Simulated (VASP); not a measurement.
# Mg₁₂CO₁₂: adsorption on a surface

Mg₁₂CO₁₂, slab, 25 atoms in the cell. PBEsol; PAW potentials Mg, O, C (PBE set).

Crystal: MgO, Fm-3m; Vacuum (Å): 16; k-point spacing in the plane (1/Å): 0.3; Face: (1 0 0); Atomic planes: 3; Dipole correction: yes; Starting cell: bulk cell relaxed first with the same functional; Adsorbate: C; Site: fourfold hollow; Surface cell: 2, 2; Vacuum around the gas molecule (Å): 13.

## Input

INCAR.step1:
```
PREC = Accurate
ENCUT = 725
EDIFF = 1E-6
ISMEAR = 0
SIGMA = 0.01
LREAL = F
LASPH = T
ALGO = Normal
NELM = 120
LWAVE = F
LCHARG = F
GGA = PS
IBRION = 2
NSW = 40
EDIFFG = -0.01
ISYM = 0
```

INCAR.step3:
```
PREC = Accurate
ENCUT = 725
EDIFF = 1E-6
ISMEAR = 0
SIGMA = 0.05
LREAL = Auto
LASPH = T
ALGO = Normal
NELM = 120
LWAVE = F
LCHARG = F
GGA = PS
KPAR = 4
LVHAR = T
LVACPOTAV = T
LDIPOL = T
IDIPOL = 3
DIPOL = 0.5 0.5 0.5
AMIN = 0.01
```

INCAR.step4, as INCAR.step3 but for:
```
+ ISPIN = 2
+ MAGMOM = 0 0 0 0 0 0 0 0 0 0 0 0 0 0 0 0 0 0 0 0 0 0 0 0 1
```

KPOINTS.step1:
```
Automatic mesh
0
Gamma
  1 1 1
  0 0 0
```

KPOINTS.step3:
```
Automatic mesh
0
Gamma
  4 4 1
  0 0 0
```

POSCAR.step1:
```
H4C
1.0
   14.2600000000      0.0000000000      0.0000000000
    0.0000000000     14.5600000000      0.0000000000
    0.0000000000      0.0000000000     14.8600000000
C H
1 4
Direct
    0.5000000000      0.5000000000      0.5000000000
    0.5441795231      0.5432692308      0.5423956931
    0.4558204769      0.4567307692      0.5423956931
    0.4558204769      0.5432692308      0.4576043069
    0.5441795231      0.4567307692      0.4576043069
```

POSCAR.step2:
```
H
1.0
   13.7500000000      0.0000000000      0.0000000000
    0.0000000000     14.0500000000      0.0000000000
    0.0000000000      0.0000000000     14.3500000000
H
2
Direct
    0.5000000000      0.5000000000      0.4738675958
    0.5000000000      0.5000000000      0.5261324042
```

POSCAR.step3:
```
MgO
1.0
    5.9509784546      0.0000000000      0.0000000000
    0.0000000000      5.9509784546      0.0000000000
    0.0000000000      0.0000000000     20.2079772192
Mg O
12 12
Direct
    0.1250000000      0.1250000000      0.3958832650
    0.1250000000      0.6250000000      0.3958832650
    0.6250000000      0.1250000000      0.3958832650
    0.6250000000      0.6250000000      0.3958832650
    0.3750000000      0.3750000000      0.5000000000
    0.3750000000      0.8750000000      0.5000000000
    0.8750000000      0.3750000000      0.5000000000
    0.8750000000      0.8750000000      0.5000000000
    0.6250000000      0.6250000000      0.6041167350
    0.6250000000      0.1250000000      0.6041167350
    0.1250000000      0.6250000000      0.6041167350
    0.1250000000      0.1250000000      0.6041167350
    0.3750000000      0.3750000000      0.3958832650
    0.3750000000      0.8750000000      0.3958832650
    0.8750000000      0.3750000000      0.3958832650
    0.8750000000      0.8750000000      0.3958832650
    0.6250000000      0.6250000000      0.5000000000
    0.6250000000      0.1250000000      0.5000000000
    0.1250000000      0.6250000000      0.5000000000
    0.1250000000      0.1250000000      0.5000000000
    0.8750000000      0.8750000000      0.6041167350
    0.8750000000      0.3750000000      0.6041167350
    0.3750000000      0.8750000000      0.6041167350
    0.3750000000      0.3750000000      0.6041167350
```

POSCAR.step4:
```
Mg12CO12
1.0
    5.9509784546      0.0000000000      0.0000000000
    0.0000000000      5.9509784546      0.0000000000
    0.0000000000      0.0000000000     21.8803900233
Mg O C
12 12 1
Direct
    0.1250000000      0.1250000000      0.3656241955
    0.1250000000      0.6250000000      0.3656241955
    0.6250000000      0.1250000000      0.3656241955
    0.6250000000      0.6250000000      0.3656241955
    0.3750000000      0.3750000000      0.4617828384
    0.3750000000      0.8750000000      0.4617828384
    0.8750000000      0.3750000000      0.4617828384
    0.8750000000      0.8750000000      0.4617828384
    0.6250000000      0.6250000000      0.5579414812
    0.6250000000      0.1250000000      0.5579414812
    0.1250000000      0.6250000000      0.5579414812
    0.1250000000      0.1250000000      0.5579414812
    0.3750000000      0.3750000000      0.3656241955
    0.3750000000      0.8750000000      0.3656241955
    0.8750000000      0.3750000000      0.3656241955
    0.8750000000      0.8750000000      0.3656241955
    0.6250000000      0.6250000000      0.4617828384
    0.6250000000      0.1250000000      0.4617828384
    0.1250000000      0.6250000000      0.4617828384
    0.1250000000      0.1250000000      0.4617828384
    0.8750000000      0.8750000000      0.5579414812
    0.8750000000      0.3750000000      0.5579414812
    0.3750000000      0.8750000000      0.5579414812
    0.3750000000      0.3750000000      0.5579414812
    0.6250000000      0.3750000000      0.6343758045
```

Commands (each step's output is kept before the next begins):
```
cat potpaw_PBE.64/C/POTCAR potpaw_PBE.64/H/POTCAR > POTCAR
cp INCAR.step1 INCAR
cp KPOINTS.step1 KPOINTS
cp POSCAR.step1 POSCAR
mpirun -np 4 vasp_gam > vasp.out
cat potpaw_PBE.64/H/POTCAR > POTCAR
rm WAVECAR CHG
cp POSCAR.step2 POSCAR
mpirun -np 4 vasp_gam > vasp.out
cat potpaw_PBE.64/Mg/POTCAR potpaw_PBE.64/O/POTCAR > POTCAR
rm WAVECAR CHG
cp INCAR.step3 INCAR
cp KPOINTS.step3 KPOINTS
cp POSCAR.step3 POSCAR
mpirun -np 4 vasp_std > vasp.out
cat potpaw_PBE.64/Mg/POTCAR potpaw_PBE.64/O/POTCAR potpaw_PBE.64/C/POTCAR > POTCAR
rm WAVECAR CHG
cp INCAR.step4 INCAR
cp POSCAR.step4 POSCAR
mpirun -np 4 vasp_std > vasp.out
```

## Result

- Adsorption energy (eV per adsorbate): 8.64
- Height over the top plane (Å): 1.67
- Shortest bond to the surface (Å): 2.24
- Moved sideways (Å): 0.00

Limits: C on the (100) face, one per 2×2 surface cell, energies counted from the clean slab and CH₄ less two H₂ molecules; the atoms keep their starting positions, so the number serves for convergence, not as the relaxed result.

VASP 6.6.1 took 1744 s on 4 cores (Intel Xeon 6975P-C (Granite Rapids)), a shared host.
